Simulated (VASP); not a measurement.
# TiZn3 (Pm-3m) in VASP: a series of runs

Runs on TiZn3. Level: r2SCAN. Tasks: single point.

Everything below comes from runs of VASP 6.6.1. Logs are shortened: lines on timing, memory, paths and dates and some standing lists are left out, and cuts for length are marked.

**1. The cell of the first run**

The structure is cubic, space group Pm-3m (No. 221). Conventional cell: a = 3.932 Å, b = 3.932 Å, c = 3.932 Å, α = 90.00°, β = 90.00°, γ = 90.00°. Ti (site symmetry m-3m) has 12 Zn at 2.78 Å within 3.7 Å. Zn (site symmetry 4/mmm) has 4 Ti at 2.78 Å and 8 Zn at 2.78 Å within 3.7 Å.

**2. Single point, r2SCAN**

POSCAR reads:

```
TiZn3
1.0
    3.9322000000      0.0000000000      0.0000000000
    0.0000000000      3.9322000000      0.0000000000
    0.0000000000      0.0000000000      3.9322000000
Ti Zn
1 3
Direct
    0.0000000000      0.0000000000      0.0000000000
    0.0000000000      0.5000000000      0.5000000000
    0.5000000000      0.0000000000      0.5000000000
    0.5000000000      0.5000000000      0.0000000000
```

INCAR.step1 reads:

```
PREC = Accurate ; ENCUT = 520
ISMEAR = 0 ; SIGMA = 0.1
LREAL = False ; LASPH = True
NELM = 80 ; NBANDS = 32
GGA = PE ; ALGO = Normal
EDIFF = 1E-4 ; LWAVE = True
LCHARG = False
```

INCAR.step2 reads:

```
PREC = Accurate ; ENCUT = 520
EDIFF = 1E-6 ; ISMEAR = 0
SIGMA = 0.1 ; LREAL = False
LASPH = True ; NELM = 80
ALGO = Normal ; ISIF = 2
LWAVE = False ; LCHARG = True
METAGGA = R2SCAN ; LMIXTAU = True
LELF = True ; LVHAR = True
NBANDS = 32 ; ISTART = 1
```

KPOINTS reads:

```
Automatic mesh
0
Gamma
  10 10 10
```

Potentials or basis: VASP PAW PBE potentials, release 64 (Ti_sv, Zn).

Command:

```bash
cat potpaw_PBE.64/Ti_sv/POTCAR potpaw_PBE.64/Zn/POTCAR > POTCAR
cp INCAR.step1 INCAR
mpirun -np 1 vasp_std > vasp.out
cp INCAR.step2 INCAR
mpirun -np 1 vasp_std > vasp.out
```

OUTCAR:

```text
PREC = Accurate
   ENCUT = 520
   EDIFF = 1E-6
   ISMEAR = 0
   LREAL = False
   LASPH = True
   NELM = 80
   ISIF = 2
   METAGGA = R2SCAN
   ISTART = 1

 ion  position               nearest neighbor table
   1  0.000  0.000  0.000-   2 2.78   3 2.78   4 2.78   2 2.78   3 2.78   2 2.78   4 2.78   2 2.78
                             3 2.78   4 2.78   3 2.78   4 2.78
   2  0.000  0.500  0.500-   1 2.78   3 2.78   4 2.78   1 2.78   4 2.78   1 2.78   3 2.78   1 2.78
                             3 2.78   4 2.78   4 2.78   3 2.78
   3  0.500  0.000  0.500-   1 2.78   2 2.78   4 2.78   1 2.78   4 2.78   2 2.78   4 2.78   4 2.78
                             1 2.78   2 2.78   1 2.78   2 2.78
   4  0.500  0.500  0.000-   1 2.78   2 2.78   3 2.78   2 2.78   3 2.78   1 2.78   3 2.78   3 2.78
                             1 2.78   2 2.78   2 2.78   1 2.78

  LATTYP: Found a simple cubic cell.
 ALAT       =     3.9322000000

  Lattice vectors:

 A1 = (   3.9322000000,   0.0000000000,   0.0000000000)
 A2 = (   0.0000000000,   3.9322000000,   0.0000000000)
 A3 = (   0.0000000000,   0.0000000000,   3.9322000000)

Analysis of symmetry for initial positions (statically):
=====================================================================
 Subroutine PRICEL returns:
 Original cell was already a primitive cell.

 Routine SETGRP: Setting up the symmetry group for a
 simple cubic supercell.

 Subroutine GETGRP returns: Found 48 space group operations
 (whereof 48 operations were pure point group operations)
 out of a pool of 48 trial point group operations.

The static configuration has the point symmetry O_h .

Analysis of symmetry for dynamics (positions and initial velocities):
=====================================================================
 Subroutine PRICEL returns:
 Original cell was already a primitive cell.

 Routine SETGRP: Setting up the symmetry group for a
 simple cubic supercell.

 Subroutine GETGRP returns: Found 48 space group operations
 (whereof 48 operations were pure point group operations)
 out of a pool of 48 trial point group operations.

The dynamic configuration has the point symmetry O_h .

 Subroutine INISYM returns: Found 48 space group operations
 (whereof 48 operations are pure point group operations),
 and found     1 'primitive' translations

----------------------------------------------------------------------------------------

                                     Primitive cell

  volume of cell :      60.8005
[... 82 lines left out ...]
   NGXF,Y,Z  is equivalent  to a cutoff of  25.37, 25.37, 25.37 a.u.
 SYSTEM =  unknown system
   PREC   = accura    normal or accurate (medium, high low for compatibility)
   ISTART =      1    job   : 0-new  1-cont  2-samecut
   ICHARG =      0    charge: 1-file 2-atom 10-const
   ISPIN  =      1    spin polarized calculation?
   LNONCOLLINEAR =      F non collinear calculations
   LSORBIT =      F    spin-orbit coupling
   LASPH  =      T    aspherical Exc in radial PAW
   ENCUT  =  520.0 eV  38.22 Ry    6.18 a.u.   7.31  7.31  7.31*2*pi/ulx,y,z
   NELM   =     80;   NELMIN=  2; NELMDL=  0     # of ELM steps
   EDIFF  = 0.1E-05   stopping-criterion for ELM
   LREAL  =      F    real-space projection
[... 7 lines left out ...]
   TEBEG  =    0.0;   TEEND  =   0.0 temperature during run
   PSTRESS=    0.0 pullay stress
   NELECT =      48.0000    total number of electrons
   NUPDOWN=      -1.0000    fix difference up-down
   EMIN   =  10.00;   EMAX   =-10.00  energy-range for DOS
   EFERMI =   0.00;   METHOD = LEGACY
   ISMEAR =     0;   SIGMA  =   0.10  broadening in eV -4-tet -1-fermi 0-gaus
   EFERMI_NEDOS =   21; number of points for ismear=-14 and -15
   IALGO  =     38    algorithm
   IMIX   =      4    mixing-type and parameters
     AMIX     =   0.40;   BMIX     =  1.00
     AMIX_MAG =   1.60;   BMIX_MAG =  1.00
  volume/ion in A,a.u.               =      15.20       102.58
  Fermi-wavevector in a.u.,A,eV,Ry     =   1.513049  2.859248 31.148050  2.289317
  Thomas-Fermi vector in A             =   2.622892
   LORBIT       =      0    0 simple, 1 ext, 2 COOP (PROOUT), +10 PAW based schemes
   METAGGA = R2SCAN    functional components
   LHFCALC =     F    Hartree Fock is set to
   AEXX    =    0.0000 exact exchange contribution
   IVDW    =     0    specifies the selected vdW correction
   LEPSILON=     F    determine dielectric tensor
   LRPA    =     F    only Hartree local field effects (RPA)
 non-spin polarized calculation
 Gauss-broadening in eV      SIGMA  =   0.10
  energy-cutoff  :      520.00
  volume of cell :       60.80
 maximum number of plane-waves:      1657
 NGX is ok and might be reduce to    30
   NGX = 15   NGY = 15   NGZ = 15

 number of electron      47.9999979 magnetization

 Free energy of the ion-electron system (eV)
  ---------------------------------------------------
  ext. energy  EPLUGINS =         0.00000000
  ---------------------------------------------------
  free energy    TOTEN  =       -40.50842150 eV

  energy without entropy =      -40.48917143  energy(sigma->0) =      -40.49879647

 E-fermi :   4.2089     XC(G=0): -12.7929

 val. band max:        4.1996506253   @ k =   0.4000   0.4000   0.1000
 cond. band min:       4.2149800027   @ k =   0.3000   0.1000   0.1000
 fundamental gap:      0.0153293774
 Fermi energy:         4.2088723453

 k-point     1 :       0.0000    0.0000    0.0000
  band No.  band energies     occupation
      1     -54.9967      2.00000
      2     -30.2097      2.00000
      3     -30.2097      2.00000
      4     -30.2097      2.00000
      5      -5.4058      2.00000
      6      -3.6886      2.00000
[... 829 lines left out ...]
     31      11.1313      0.00000
     32      11.2311      0.00000

 [... further k-points ...]
[... 5 lines left out ...]
  --------------------------------------------------------------------------------------
  -------------------------------------------------------------------------------------
  Total       -1.4610343     -1.4610343     -1.4610343      0.0000000     -0.0000000      0.0000000
  in kB      -38.5003074    -38.5003074    -38.5003074      0.0000000     -0.0000000      0.0000000
  external PRESSURE =     -38.5003074 kB  Pullay stress =       0.0000000 kB

 VOLUME and BASIS-vectors are now :
 -----------------------------------------------------------------------------
  energy-cutoff  :      520.00
  volume of cell :       60.80
      direct lattice vectors                 reciprocal lattice vectors
     3.932200000  0.000000000  0.000000000     0.254310564  0.000000000  0.000000000
     0.000000000  3.932200000  0.000000000     0.000000000  0.254310564  0.000000000
     0.000000000  0.000000000  3.932200000     0.000000000  0.000000000  0.254310564

 POSITION                                       TOTAL-FORCE (eV/Angst)
 -----------------------------------------------------------------------------------
      0.00000      0.00000      0.00000         0.000000      0.000000      0.000000
      0.00000      1.96610      1.96610         0.000000      0.000000      0.000000
      1.96610      0.00000      1.96610         0.000000      0.000000      0.000000
      1.96610      1.96610      0.00000         0.000000      0.000000      0.000000
 -----------------------------------------------------------------------------------
    total drift:                                0.000000      0.000000     -0.000000

  FREE ENERGIE OF THE ION-ELECTRON SYSTEM (eV)
  ---------------------------------------------------
  free  energy   TOTEN  =       -40.5084215012 eV

  energy  without entropy=      -40.4891714318  energy(sigma->0) =      -40.49879647
```

OSZICAR.step1:

```text
N       E                     dE             d eps       ncg     rms          rms(c)
DAV:   1     0.361420131855E+03    0.36142E+03   -0.23250E+04  3608   0.225E+03
DAV:   2     0.157596033161E+02   -0.34566E+03   -0.33368E+03  3632   0.458E+02
DAV:   3    -0.128199077184E+02   -0.28580E+02   -0.28154E+02  4488   0.137E+02
DAV:   4    -0.136601155672E+02   -0.84021E+00   -0.83749E+00  4408   0.207E+01
DAV:   5    -0.136711977816E+02   -0.11082E-01   -0.11081E-01  4144   0.225E+00    0.103E+01
DAV:   6    -0.123760683878E+02    0.12951E+01   -0.74350E+00  3904   0.279E+01    0.527E+00
DAV:   7    -0.120277490098E+02    0.34832E+00   -0.18438E+00  4224   0.128E+01    0.381E+00
DAV:   8    -0.119487540612E+02    0.78995E-01   -0.23369E-01  4160   0.554E+00    0.128E+00
DAV:   9    -0.119401907058E+02    0.85634E-02   -0.44018E-02  4368   0.150E+00    0.397E-01
DAV:  10    -0.119389312072E+02    0.12595E-02   -0.57403E-03  4048   0.692E-01    0.165E-01
DAV:  11    -0.119390739385E+02   -0.14273E-03   -0.21389E-03  3912   0.382E-01    0.106E-01
DAV:  12    -0.119389612689E+02    0.11267E-03   -0.45418E-04  3376   0.240E-01    0.210E-02
DAV:  13    -0.119389627977E+02   -0.15288E-05   -0.10575E-05  1920   0.295E-02
   1 F= -.11938963E+02 E0= -.11929257E+02  d E =-.194122E-01
```

Run time: 2.6 min. Hardware: 1 thread of Intel Xeon 6975P-C (Granite Rapids), shared host; peak memory 0.23 GiB.

What came out:

| Property | Result |
| --- | --- |
| Free energy | -40.5084 eV |
| Pressure | -3.9 GPa |
| Band gap on the k mesh | zero (bands 24 and 25 overlap by 2.32 eV) |

Caveat: the cell stands under tension; the PAW data sets were made with another functional, which shifts forces and pressure a little.

**3. Single point, r2SCAN**

POSCAR is that of step 2.

INCAR.step1 reads:

```
SYSTEM = TiZn3
PREC     = Accurate       ! precision mode
ENCUT    = 520            ! plane-wave cutoff, eV
ISMEAR   = 0              ! smearing method
SIGMA    = 0.1            ! smearing width, eV
LREAL    = .False.        ! projectors in reciprocal space
LASPH    = .True.         ! aspherical terms in the spheres
NELM     = 100            ! most SCF steps
NBANDS   = 32             ! bands
GGA      = PE             ! functional
ALGO     = Normal         ! electronic algorithm
EDIFF    = 1E-4           ! SCF threshold, eV
LWAVE    = .True.         ! write WAVECAR
LCHARG   = .False.        ! write CHGCAR
```

INCAR.step2 reads:

```
SYSTEM = TiZn3
PREC     = Accurate       ! precision mode
ENCUT    = 520            ! plane-wave cutoff, eV
EDIFF    = 1E-6           ! SCF threshold, eV
ISMEAR   = 0              ! smearing method
SIGMA    = 0.1            ! smearing width, eV
LREAL    = .False.        ! projectors in reciprocal space
LASPH    = .True.         ! aspherical terms in the spheres
NELM     = 100            ! most SCF steps
ALGO     = Normal         ! electronic algorithm
ISIF     = 2              ! what is computed and relaxed
LWAVE    = .False.        ! write WAVECAR
LCHARG   = .False.        ! write CHGCAR
METAGGA  = R2SCAN         ! meta-GGA
LMIXTAU  = .True.       
NBANDS   = 32             ! bands
ISTART   = 1
```

KPOINTS reads:

```
Automatic mesh
0
Gamma
  12 12 12
  0 0 0
```

Potentials or basis: VASP PAW PBE potentials, release 64 (Ti_sv, Zn).

Command:

```bash
cat potpaw_PBE.64/Ti_sv/POTCAR potpaw_PBE.64/Zn/POTCAR > POTCAR
cp INCAR.step1 INCAR
mpirun -np 1 vasp_std > vasp.out
cp INCAR.step2 INCAR
mpirun -np 1 vasp_std > vasp.out
```

It took 3.6 min on 1 thread of Intel Xeon 6975P-C (Granite Rapids), shared host; peak memory 0.27 GiB.

The run converged. Its results:

| Item | Value |
| --- | --- |
| Free energy | -40.5110 eV |
| Pressure | -3.9 GPa |
| Band gap on the k mesh | zero (bands 24 and 25 overlap by 2.27 eV) |

Levels at points of the mesh, in eV from the Fermi level:
```
           k point  band 20  band 21  band 22  band 23  band 24  band 25  band 26  band 27  band 28  band 29
(0.00, 0.00, 0.00)    -6.55    -0.73    -0.73     0.18     0.18     0.18     1.57     1.57     1.57     5.65
(0.50, 0.00, 0.00)    -6.55    -6.34    -0.42    -0.42    -0.36     1.56     1.77     3.82     4.27     4.27
(0.50, 0.50, 0.00)    -5.45    -3.78    -3.78    -3.23     0.26     0.26     1.83     2.25     2.44     5.70
(0.50, 0.50, 0.50)    -2.48    -2.48    -2.48    -2.43    -1.63    -1.63    -1.63     2.03     2.03     4.02
```

Caveat: the cell stands under tension; the PAW data sets were made with another functional, which shifts forces and pressure a little.

**4. Single point, r2SCAN**

POSCAR is that of step 3.

INCAR.step1 reads:

```
PREC = Accurate ; ENCUT = 520
ISMEAR = 0 ; SIGMA = 0.1
LREAL = F ; LASPH = T
NELM = 80 ; NBANDS = 32
GGA = PE ; ALGO = Normal
EDIFF = 1E-4 ; LWAVE = T
LCHARG = F
```

INCAR.step2 reads:

```
PREC = Accurate ; ENCUT = 520
EDIFF = 1E-7 ; ISMEAR = 0
SIGMA = 0.1 ; LREAL = F
LASPH = T ; NELM = 80
ALGO = Normal ; ISIF = 2
LWAVE = F ; LCHARG = F
METAGGA = R2SCAN ; LMIXTAU = T
NBANDS = 32 ; ISTART = 1
```

KPOINTS reads:

```
regular mesh
0
Gamma
  14 14 14
```

Command:

```bash
cat potpaw_PBE.64/Ti_sv/POTCAR potpaw_PBE.64/Zn/POTCAR > POTCAR
cp INCAR.step1 INCAR
mpirun -np 1 vasp_std > vasp.out
cp INCAR.step2 INCAR
mpirun -np 1 vasp_std > vasp.out
```

Run time: 6.2 min. Hardware: 1 thread of Intel Xeon 6975P-C (Granite Rapids), shared host; peak memory 0.32 GiB.

The run converged. Its results:

```yaml
Free_energy: -40.5134 eV
Pressure: -3.9 GPa
Band_gap_on_the_k_mesh: zero (bands 24 and 25 overlap by 2.27 eV)
```

Levels at points of the mesh, in eV from the Fermi level:
```csv
k point,band 20,band 21,band 22,band 23,band 24,band 25,band 26,band 27,band 28,band 29
"(0.00, 0.00, 0.00)",-6.54,-0.73,-0.73,0.18,0.18,0.18,1.57,1.57,1.57,5.66
"(0.50, 0.00, 0.00)",-6.54,-6.33,-0.41,-0.41,-0.36,1.56,1.77,3.82,4.27,4.27
"(0.50, 0.50, 0.00)",-5.44,-3.78,-3.78,-3.23,0.26,0.26,1.83,2.25,2.44,5.71
"(0.50, 0.50, 0.50)",-2.47,-2.47,-2.47,-2.42,-1.62,-1.62,-1.62,2.03,2.03,4.03
```

Caveat: the cell stands under tension; the PAW data sets were made with another functional, which shifts forces and pressure a little.

**5. The runs side by side**

| k mesh | gap on the mesh (eV) | pressure (GPa) |
| --- | --- | --- |
| 10 × 10 × 10 | none | -3.9 |
| 12 × 12 × 12 | none | -3.9 |
| 14 × 14 × 14 | none | -3.9 |

Alike in all rows: task single point; level r2SCAN; potentials or basis VASP PAW PBE potentials, release 64 (Ti_sv, Zn); no spin polarisation; cell as given; cutoff (eV) 520; smearing gaussian 0.1 eV.

Caveats: the cell stands under tension; the PAW data sets were made with another functional, which shifts forces and pressure a little.

Total energies depend on the potentials used, so only differences within one code and one set of settings carry meaning.
